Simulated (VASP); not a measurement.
# A single sheet of Bi2Se3: what the settings do to the work function, part 2 of 5

Wanted: the error that each setting leaves in the work function or ionisation potential of a single sheet of Bi2Se3.

VASP 6.6.1, plane waves and PAW; the level of theory is named at each step.

So far, highest filled level below the vacuum (eV): step 2 (the base run) 5.96; step 3 (another mesh, mesh points along a 3, k-mesh 3×3×1) 6.20.

## Step 4: Another mesh, mesh points along a 6, k-mesh 6×6×1

Level of this step: PBE; plane waves and PAW (Se, Bi) (VASP).

Contents of INCAR:

```
SYSTEM = Bi2Se3
PREC = Normal
ENCUT = 350
EDIFF = 1E-06
NELM = 120
ISMEAR = 0
SIGMA = 0.05
LREAL = .FALSE.
ALGO = Normal
GGA = PE
NBANDS = 20
LORBIT = 11
LWAVE = .FALSE.
LCHARG = .FALSE.
KPAR = 4
LASPH = .TRUE.
IDIPOL = 3
LDIPOL = .TRUE.
DIPOL = 0.5 0.5 0.5
LVHAR = .TRUE.
LVACPOTAV = .TRUE.
```

Contents of POSCAR:

```
Bi2Se3
1.0
    4.1430000000      0.0000000000      0.0000000000
   -2.0715000000      3.5879432480      0.0000000000
    0.0000000000      0.0000000000     21.9661842666
Se Bi
3 2
Direct
    0.3333333330      0.6666666670      0.6585660980
    0.6666666670      0.3333333330      0.5000000000
    0.0000000000      0.0000000000      0.3414339020
    0.0000000000      0.0000000000      0.5879522560
    0.3333333330      0.6666666670      0.4120477440
```

Contents of KPOINTS:

```
Automatic mesh
0
Gamma
6 6 1
0 0 0
```

PAW data sets: Se and Bi (PBE family, release 64).

Started as:

```sh
$ mpirun -np 4 vasp_std
```

The log of the run:

```text
[... set-up lines as in an earlier step ...]
 entering main loop
       N       E                     dE             d eps       ncg     rms          rms(c)
DAV:   1     0.163735894966E+03    0.16374E+03   -0.75811E+03   280   0.753E+02
DAV:   2     0.126336247216E+01   -0.16247E+03   -0.15818E+03   440   0.158E+02
DAV:   3    -0.201598041000E+02   -0.21423E+02   -0.21178E+02   336   0.646E+01
DAV:   4    -0.210430907438E+02   -0.88329E+00   -0.88078E+00   424   0.145E+01
[...]
DAV:  18    -0.201974948210E+02   -0.14208E-04   -0.32622E-07   232   0.211E-03    0.690E-04
DAV:  19    -0.201974969994E+02   -0.21784E-05   -0.43446E-08   188   0.921E-04    0.362E-04
DAV:  20    -0.201974971645E+02   -0.16508E-06   -0.12423E-08   164   0.490E-04
 [... a notice as in an earlier step ...]

   1 F= -.20197497E+02 E0= -.20197497E+02  d E =-.360747E-14
```

It took 6.8 s on 4 MPI ranks of Intel Xeon 6975P-C (Granite Rapids), shared host; peak memory 0.83 GiB; 24 s of CPU time.

OUTCAR, selected parts (step 4):

```text
  Total        1.5301439      1.5301439      1.4412377      0.0000000      0.0000000      0.0000000
  in kB        7.5080600      7.5080600      7.0718182      0.0000000      0.0000000      0.0000000
  external PRESSURE =       7.3626461 kB  Pullay stress =       0.0000000 kB

 POSITION                                       TOTAL-FORCE (eV/Angst)
 -----------------------------------------------------------------------------------
     -0.00000      2.39196     14.46618         0.000000     -0.000000      0.266772
      2.07150      1.19598     10.98309        -0.000000     -0.000000     -0.000000
      0.00000      0.00000      7.50000        -0.000000      0.000000     -0.266772
      0.00000      0.00000     12.91507        -0.000000     -0.000000     -0.104056
     -0.00000      2.39196      9.05112        -0.000000      0.000000      0.104056
 -----------------------------------------------------------------------------------
    total drift:                                0.000000      0.000000      0.000120

  FREE ENERGIE OF THE ION-ELECTRON SYSTEM (eV)
  ---------------------------------------------------
  free  energy   TOTEN  =       -20.1974971645 eV

  energy  without entropy=      -20.1974971645  energy(sigma->0) =      -20.19749716

[... 1 part as in an earlier step ...]

[... 2 further parts left out ...]
[key lines of the parts left out:]
E-fermi :  -1.5040
```

Against the base run its depth below the vacuum changes by +0.06 eV and the energy by +0.5 meV an atom.

## Step 5: Another mesh, mesh points along a 12, k-mesh 12×12×1

INCAR is that of step 4.

POSCAR is that of step 4.

Contents of KPOINTS:

```
Automatic mesh
0
Gamma
12 12 1
0 0 0
```

Started as:

```sh
$ mpirun -np 4 vasp_std
```

The log of the run:

```text
[... set-up lines as in an earlier step ...]
 entering main loop
       N       E                     dE             d eps       ncg     rms          rms(c)
DAV:   1     0.170828758179E+03    0.17083E+03   -0.75904E+03   760   0.754E+02
DAV:   2     0.135520043208E+01   -0.16947E+03   -0.16521E+03  1172   0.159E+02
DAV:   3    -0.202020929769E+02   -0.21557E+02   -0.21347E+02   900   0.657E+01
DAV:   4    -0.210437016563E+02   -0.84161E+00   -0.83890E+00  1152   0.144E+01
[...]
DAV:  18    -0.202024035110E+02   -0.14208E-04   -0.40210E-07   644   0.233E-03    0.807E-04
DAV:  19    -0.202024055925E+02   -0.20815E-05   -0.44575E-08   516   0.994E-04    0.553E-04
DAV:  20    -0.202024058639E+02   -0.27141E-06   -0.17314E-08   464   0.605E-04
 [... a notice as in an earlier step ...]

   1 F= -.20202406E+02 E0= -.20202406E+02  d E =-.102677E-11
```

Elapsed: 10 s, on 4 MPI ranks; peak memory 0.92 GiB; 37 s of CPU time.

From OUTCAR (step 5):

```text
  Total        1.5716721      1.5716721      1.4325678      0.0000000      0.0000000     -0.0000000
  in kB        7.7118292      7.7118292      7.0292770      0.0000000      0.0000000     -0.0000000
  external PRESSURE =       7.4843118 kB  Pullay stress =       0.0000000 kB

 POSITION                                       TOTAL-FORCE (eV/Angst)
 -----------------------------------------------------------------------------------
     -0.00000      2.39196     14.46618         0.000000     -0.000000      0.245558
      2.07150      1.19598     10.98309        -0.000000      0.000000      0.000000
      0.00000      0.00000      7.50000         0.000000      0.000000     -0.245558
      0.00000      0.00000     12.91507         0.000000      0.000000     -0.068109
     -0.00000      2.39196      9.05112        -0.000000      0.000000      0.068109
 -----------------------------------------------------------------------------------
    total drift:                                0.000000      0.000000      0.000120

  FREE ENERGIE OF THE ION-ELECTRON SYSTEM (eV)
  ---------------------------------------------------
  free  energy   TOTEN  =       -20.2024058639 eV

  energy  without entropy=      -20.2024058639  energy(sigma->0) =      -20.20240586

[... 1 part as in an earlier step ...]

[... 2 further parts left out ...]
[key lines of the parts left out:]
E-fermi :  -1.4687
```

Against the base run its depth below the vacuum changes by -0.01 eV and the energy by -0.5 meV an atom.

## Step 6: Side by side

Times are for 4 MPI ranks of Intel Xeon 6975P-C (Granite Rapids), shared host. Results by setting:

| no. | mesh points along a | highest filled level below the vacuum (eV) | energy at zero smearing (eV) | time | memory (GiB) |
| --- | --- | --- | --- | --- | --- |
| 1 | 3 | 6.204 | -20.18 | 3.2 s | 0.48 |
| 2 | 6 | 6.013 | -20.20 | 6.8 s | 0.83 |
| 3 | 12 | 5.949 | -20.20 | 10 s | 0.92 |

## Step 7: Another vacuum, vacuum width 5

Too little vacuum lets the faces of neighbouring images overlap, and too much only costs plane waves.

INCAR is that of step 5.

Contents of POSCAR:

```
Bi2Se3
1.0
    4.1430000000      0.0000000000      0.0000000000
   -2.0715000000      3.5879432480      0.0000000000
    0.0000000000      0.0000000000     11.9661842542
Se Bi
3 2
Direct
    0.3333333330      0.6666666670      0.7910779287
    0.6666666670      0.3333333330      0.5000000000
    0.0000000000      0.0000000000      0.2089220713
    0.0000000000      0.0000000000      0.6614529261
    0.3333333330      0.6666666670      0.3385470739
```

Contents of KPOINTS:

```
Automatic mesh
0
Gamma
9 9 1
0 0 0
```

Started as:

```sh
$ mpirun -np 4 vasp_std
```

The log of the run:

```text
[... set-up lines as in an earlier step ...]
 entering main loop
       N       E                     dE             d eps       ncg     rms          rms(c)
DAV:   1     0.125542884170E+03    0.12554E+03   -0.83623E+03   480   0.816E+02
DAV:   2    -0.869497335222E+01   -0.13424E+03   -0.13090E+03   660   0.157E+02
DAV:   3    -0.206781932974E+02   -0.11983E+02   -0.11829E+02   568   0.534E+01
DAV:   4    -0.210570720674E+02   -0.37888E+00   -0.37801E+00   748   0.976E+00
DAV:   5    -0.210594272982E+02   -0.23552E-02   -0.23548E-02   584   0.789E-01    0.660E+00
DAV:   6    -0.201984187840E+02    0.86101E+00   -0.21922E+00   500   0.635E+00    0.362E+00
DAV:   7    -0.201987958288E+02   -0.37704E-03   -0.44589E-01   548   0.337E+00    0.231E+00
DAV:   8    -0.202082659513E+02   -0.94701E-02   -0.65658E-02   568   0.125E+00    0.760E-01
DAV:   9    -0.202074428917E+02    0.82306E-03   -0.55353E-03   664   0.583E-01    0.222E-01
DAV:  10    -0.202076471335E+02   -0.20424E-03   -0.28323E-03   508   0.289E-01    0.102E-01
DAV:  11    -0.202076062260E+02    0.40908E-04   -0.36370E-04   556   0.101E-01    0.536E-02
DAV:  12    -0.202076258876E+02   -0.19662E-04   -0.80178E-05   552   0.530E-02    0.135E-02
DAV:  13    -0.202076272275E+02   -0.13398E-05   -0.66953E-06   548   0.127E-02    0.861E-03
DAV:  14    -0.202076294612E+02   -0.22338E-05   -0.31048E-06   496   0.105E-02    0.340E-03
DAV:  15    -0.202076291846E+02    0.27663E-06   -0.42814E-07   272   0.370E-03
 -----------------------------------------------------------------------------
|                                                                             |
|           W    W    AA    RRRRR   N    N  II  N    N   GGGG   !!!           |
|           W    W   A  A   R    R  NN   N  II  NN   N  G    G  !!!           |
|           W    W  A    A  R    R  N N  N  II  N N  N  G       !!!           |
|           W WW W  AAAAAA  RRRRR   N  N N  II  N  N N  G  GGG   !            |
|           WW  WW  A    A  R   R   N   NN  II  N   NN  G    G                |
|           W    W  A    A  R    R  N    N  II  N    N   GGGG   !!!           |
|                                                                             |
|     The minimum charge density times volume of the cell along the axis      |
|     of the dipole correction is larger 1E-1, which could mean that your     |
|     workfunction is not accurate as there is no field free region in        |
|     your cell. Please consider either increasing the size of your cell      |
|     along the dipole correction (vacuum dimension) or perhaps               |
|     increasing the precision of your calculation.                           |
|                                                                             |
 -----------------------------------------------------------------------------

 [... a notice as in an earlier step ...]

   1 F= -.20207629E+02 E0= -.20207629E+02  d E =-.158817E-13
 -----------------------------------------------------------------------------
|                                                                             |
|           W    W    AA    RRRRR   N    N  II  N    N   GGGG   !!!           |
|           W    W   A  A   R    R  NN   N  II  NN   N  G    G  !!!           |
|           W    W  A    A  R    R  N N  N  II  N N  N  G       !!!           |
|           W WW W  AAAAAA  RRRRR   N  N N  II  N  N N  G  GGG   !            |
|           WW  WW  A    A  R   R   N   NN  II  N   NN  G    G                |
|           W    W  A    A  R    R  N    N  II  N    N   GGGG   !!!           |
|                                                                             |
|     The minimum charge density times volume of the cell along the axis      |
|     of the dipole correction is larger 1E-1, which could mean that your     |
|     workfunction is not accurate as there is no field free region in        |
|     your cell. Please consider either increasing the size of your cell      |
|     along the dipole correction (vacuum dimension) or perhaps               |
|     increasing the precision of your calculation.                           |
|                                                                             |
 -----------------------------------------------------------------------------

 [... a notice as in an earlier step ...]
```

The job ended after 4.2 s (4 MPI ranks; peak memory 0.63 GiB).

OUTCAR, selected parts (step 7):

```text
   ENCUT  =  350.0 eV  25.72 Ry    5.07 a.u.   6.32  6.32 18.25*2*pi/ulx,y,z

   NELECT =      28.0000    total number of electrons

 E-fermi :   2.0768

 k-point     1 :       0.0000    0.0000    0.0000
  band No.  band energies     occupation
    ...
     10       0.7643      2.00000
     11       1.0175      2.00000
     12       1.1725      2.00000
     13       1.1725      2.00000
     14       1.5268      2.00000
     15       2.7006      0.00000
     16       4.0070      0.00000
     17       4.0070      0.00000
     18       4.5040      0.00000
     19       5.0054      0.00000
    ...

  Total        1.5808830      1.5808830      1.3705972     -0.0000000      0.0000000      0.0000000
  in kB       14.2394798     14.2394798     12.3453732     -0.0000000      0.0000000      0.0000000
  external PRESSURE =      13.6081110 kB  Pullay stress =       0.0000000 kB

 POSITION                                       TOTAL-FORCE (eV/Angst)
 -----------------------------------------------------------------------------------
     -0.00000      2.39196      9.46618         0.000000      0.000000      0.256960
      2.07150      1.19598      5.98309        -0.000000      0.000000     -0.000000
      0.00000      0.00000      2.50000        -0.000000     -0.000000     -0.256960
      0.00000      0.00000      7.91507        -0.000000      0.000000     -0.070663
     -0.00000      2.39196      4.05112         0.000000     -0.000000      0.070663
 -----------------------------------------------------------------------------------
    total drift:                               -0.000000      0.000000      0.000128

  FREE ENERGIE OF THE ION-ELECTRON SYSTEM (eV)
  ---------------------------------------------------
  free  energy   TOTEN  =       -20.2076291846 eV

  energy  without entropy=      -20.2076291846  energy(sigma->0) =      -20.20762918

[... 4 parts as in an earlier step ...]

[... 13 further parts left out ...]
```

This step gave:

- electronic cycles: 15
- free energy (TOTEN): -20.21 eV
- Fermi energy: 2.077 eV
- gap on the k-mesh: 0.8769 eV
- least direct gap on the k-mesh: 1.174 eV

Force by atom:

| atom | x (eV/Å) | y (eV/Å) | z (eV/Å) | size |
| --- | --- | --- | --- | --- |
| Se1 | 0.000 | 0.000 | 0.257 | 0.257 |
| Se2 | 0.000 | 0.000 | 0.000 | 0.000 |
| Se3 | 0.000 | 0.000 | -0.257 | 0.257 |
| Bi4 | 0.000 | 0.000 | -0.071 | 0.071 |
| Bi5 | 0.000 | 0.000 | 0.071 | 0.071 |

The program found no flat vacuum in this gap and printed no vacuum level, so no level below the vacuum can be given.

## Step 8: Another vacuum, vacuum width 8

INCAR is that of step 7.

Contents of POSCAR:

```
Bi2Se3
1.0
    4.1430000000      0.0000000000      0.0000000000
   -2.0715000000      3.5879432480      0.0000000000
    0.0000000000      0.0000000000     14.9661842542
Se Bi
3 2
Direct
    0.3333333330      0.6666666670      0.7327308062
    0.6666666670      0.3333333330      0.5000000000
    0.0000000000      0.0000000000      0.2672691938
    0.0000000000      0.0000000000      0.6290893810
    0.3333333330      0.6666666670      0.3709106190
```

KPOINTS is that of step 7.

Started as:

```sh
$ mpirun -np 4 vasp_std
```

The log of the run:

```text
[... set-up lines as in an earlier step ...]
 entering main loop
       N       E                     dE             d eps       ncg     rms          rms(c)
DAV:   1     0.145363084532E+03    0.14536E+03   -0.81363E+03   480   0.798E+02
DAV:   2    -0.461770227276E+01   -0.14998E+03   -0.14635E+03   696   0.160E+02
DAV:   3    -0.204555746013E+02   -0.15838E+02   -0.15647E+02   576   0.591E+01
DAV:   4    -0.210468109334E+02   -0.59124E+00   -0.58959E+00   708   0.120E+01
[...]
DAV:  13    -0.201989937673E+02   -0.17697E-05   -0.10128E-05   552   0.158E-02    0.117E-02
DAV:  14    -0.201989987332E+02   -0.49658E-05   -0.42344E-06   568   0.113E-02    0.521E-03
DAV:  15    -0.201989989101E+02   -0.17694E-06   -0.66032E-07   276   0.445E-03
 [... a notice as in an earlier step ...]

   1 F= -.20198999E+02 E0= -.20198999E+02  d E =-.395159E-15
```

It took 4.8 s on 4 MPI ranks; peak memory 0.7 GiB.

Parts of OUTCAR (step 8):

```text
  Total        1.5800367      1.5800367      1.4356870      0.0000000      0.0000000      0.0000000
  in kB       11.3790543     11.3790543     10.3394815      0.0000000      0.0000000      0.0000000
  external PRESSURE =      11.0325300 kB  Pullay stress =       0.0000000 kB

 POSITION                                       TOTAL-FORCE (eV/Angst)
 -----------------------------------------------------------------------------------
     -0.00000      2.39196     10.96618         0.000000      0.000000      0.248741
      2.07150      1.19598      7.48309        -0.000000     -0.000000      0.000000
      0.00000      0.00000      4.00000        -0.000000     -0.000000     -0.248741
      0.00000      0.00000      9.41507         0.000000     -0.000000     -0.070882
     -0.00000      2.39196      5.55112        -0.000000      0.000000      0.070882
 -----------------------------------------------------------------------------------
    total drift:                                0.000000     -0.000000      0.000128

  FREE ENERGIE OF THE ION-ELECTRON SYSTEM (eV)
  ---------------------------------------------------
  free  energy   TOTEN  =       -20.1989989101 eV

  energy  without entropy=      -20.1989989101  energy(sigma->0) =      -20.19899891

[... 1 part as in an earlier step ...]

[... 2 further parts left out ...]
[key lines of the parts left out:]
E-fermi :   0.5500
```

Against the base run its depth below the vacuum changes by -0.02 eV and the energy by +0.2 meV an atom.

## Step 9: Another vacuum, vacuum width 24

INCAR is that of step 8.

Contents of POSCAR:

```
Bi2Se3
1.0
    4.1430000000      0.0000000000      0.0000000000
   -2.0715000000      3.5879432480      0.0000000000
    0.0000000000      0.0000000000     30.9661842542
Se Bi
3 2
Direct
    0.3333333330      0.6666666670      0.6124805077
    0.6666666670      0.3333333330      0.5000000000
    0.0000000000      0.0000000000      0.3875194923
    0.0000000000      0.0000000000      0.5623898458
    0.3333333330      0.6666666670      0.4376101542
```

KPOINTS is that of step 8.

Started as:

```sh
$ mpirun -np 4 vasp_std
```

The log of the run:

```text
[... set-up lines as in an earlier step ...]
 entering main loop
       N       E                     dE             d eps       ncg     rms          rms(c)
DAV:   1     0.184661014401E+03    0.18466E+03   -0.70396E+03   480   0.724E+02
DAV:   2     0.639863632678E+01   -0.17826E+03   -0.17404E+03   764   0.149E+02
DAV:   3    -0.199993990146E+02   -0.26398E+02   -0.26136E+02   576   0.689E+01
DAV:   4    -0.210387969355E+02   -0.10394E+01   -0.10358E+01   684   0.159E+01
[...]
DAV:  18    -0.202005930682E+02   -0.93202E-05   -0.11231E-07   340   0.137E-03    0.794E-04
DAV:  19    -0.202006011812E+02   -0.81131E-05   -0.12372E-07   364   0.118E-03    0.211E-04
DAV:  20    -0.202006019519E+02   -0.77070E-06   -0.14888E-08   292   0.492E-04
 [... a notice as in an earlier step ...]

   1 F= -.20200602E+02 E0= -.20200602E+02  d E =-.199832E-15
```

Elapsed: 10 s, on 4 MPI ranks; peak memory 1 GiB.

Parts of OUTCAR (step 9):

```text
  Total        1.5788171      1.5788171      1.4417890     -0.0000000     -0.0000000      0.0000000
  in kB        5.4953355      5.4953355      5.0183862     -0.0000000     -0.0000000      0.0000000
  external PRESSURE =       5.3363524 kB  Pullay stress =       0.0000000 kB

 POSITION                                       TOTAL-FORCE (eV/Angst)
 -----------------------------------------------------------------------------------
     -0.00000      2.39196     18.96618        -0.000000     -0.000000      0.248381
      2.07150      1.19598     15.48309        -0.000000     -0.000000      0.000000
      0.00000      0.00000     12.00000         0.000000      0.000000     -0.248381
      0.00000      0.00000     17.41507        -0.000000      0.000000     -0.070256
     -0.00000      2.39196     13.55112         0.000000      0.000000      0.070256
 -----------------------------------------------------------------------------------
    total drift:                               -0.000000     -0.000000      0.000143

  FREE ENERGIE OF THE ION-ELECTRON SYSTEM (eV)
  ---------------------------------------------------
  free  energy   TOTEN  =       -20.2006019519 eV

  energy  without entropy=      -20.2006019519  energy(sigma->0) =      -20.20060195

[... 1 part as in an earlier step ...]

[... 2 further parts left out ...]
[key lines of the parts left out:]
E-fermi :  -2.6681
```

Against the base run its depth below the vacuum changes by -0.00 eV and the energy by -0.1 meV an atom.

## Step 10: Side by side

Times are for 4 MPI ranks of Intel Xeon 6975P-C (Granite Rapids), shared host. The runs compared:

| no. | vacuum width | electronic cycles | pressure (GPa) | VBM (eV) | CBM (eV) | gap on the k-mesh (eV) | time | memory (GiB) |
| --- | --- | --- | --- | --- | --- | --- | --- | --- |
| 1 | 5 | 15 | 1.361 | 1.824 | 2.701 | 0.8769 | 4.2 s | 0.63 |
| 2 | 8 | 15 | 1.103 | 0.2792 | 1.151 | 0.8722 | 4.8 s | 0.7 |
| 3 | 24 | 20 | 0.5336 | -2.942 | -2.070 | 0.8721 | 10 s | 1.0 |

(Part 2 of 5 ends here.)

[Lines on the potential files, build, host, timing and source positions are cut from VASP's logs without a mark.]

[Logs are printed without paths, hosts, clocks, repeated set-up lines and the standing remarks that a program may print on its own settings, such as how far it seeks lower states.]

[Hosts, paths, dates, database ids (printed as entryN), source tags and the programs' standing remarks are cut or masked in the printed files.]

[Runs that stopped without an error message from VASP are left out.]

[In band tables of VASP the shares of atoms and orbitals are scaled to a sum of 1 inside the atoms' spheres.]
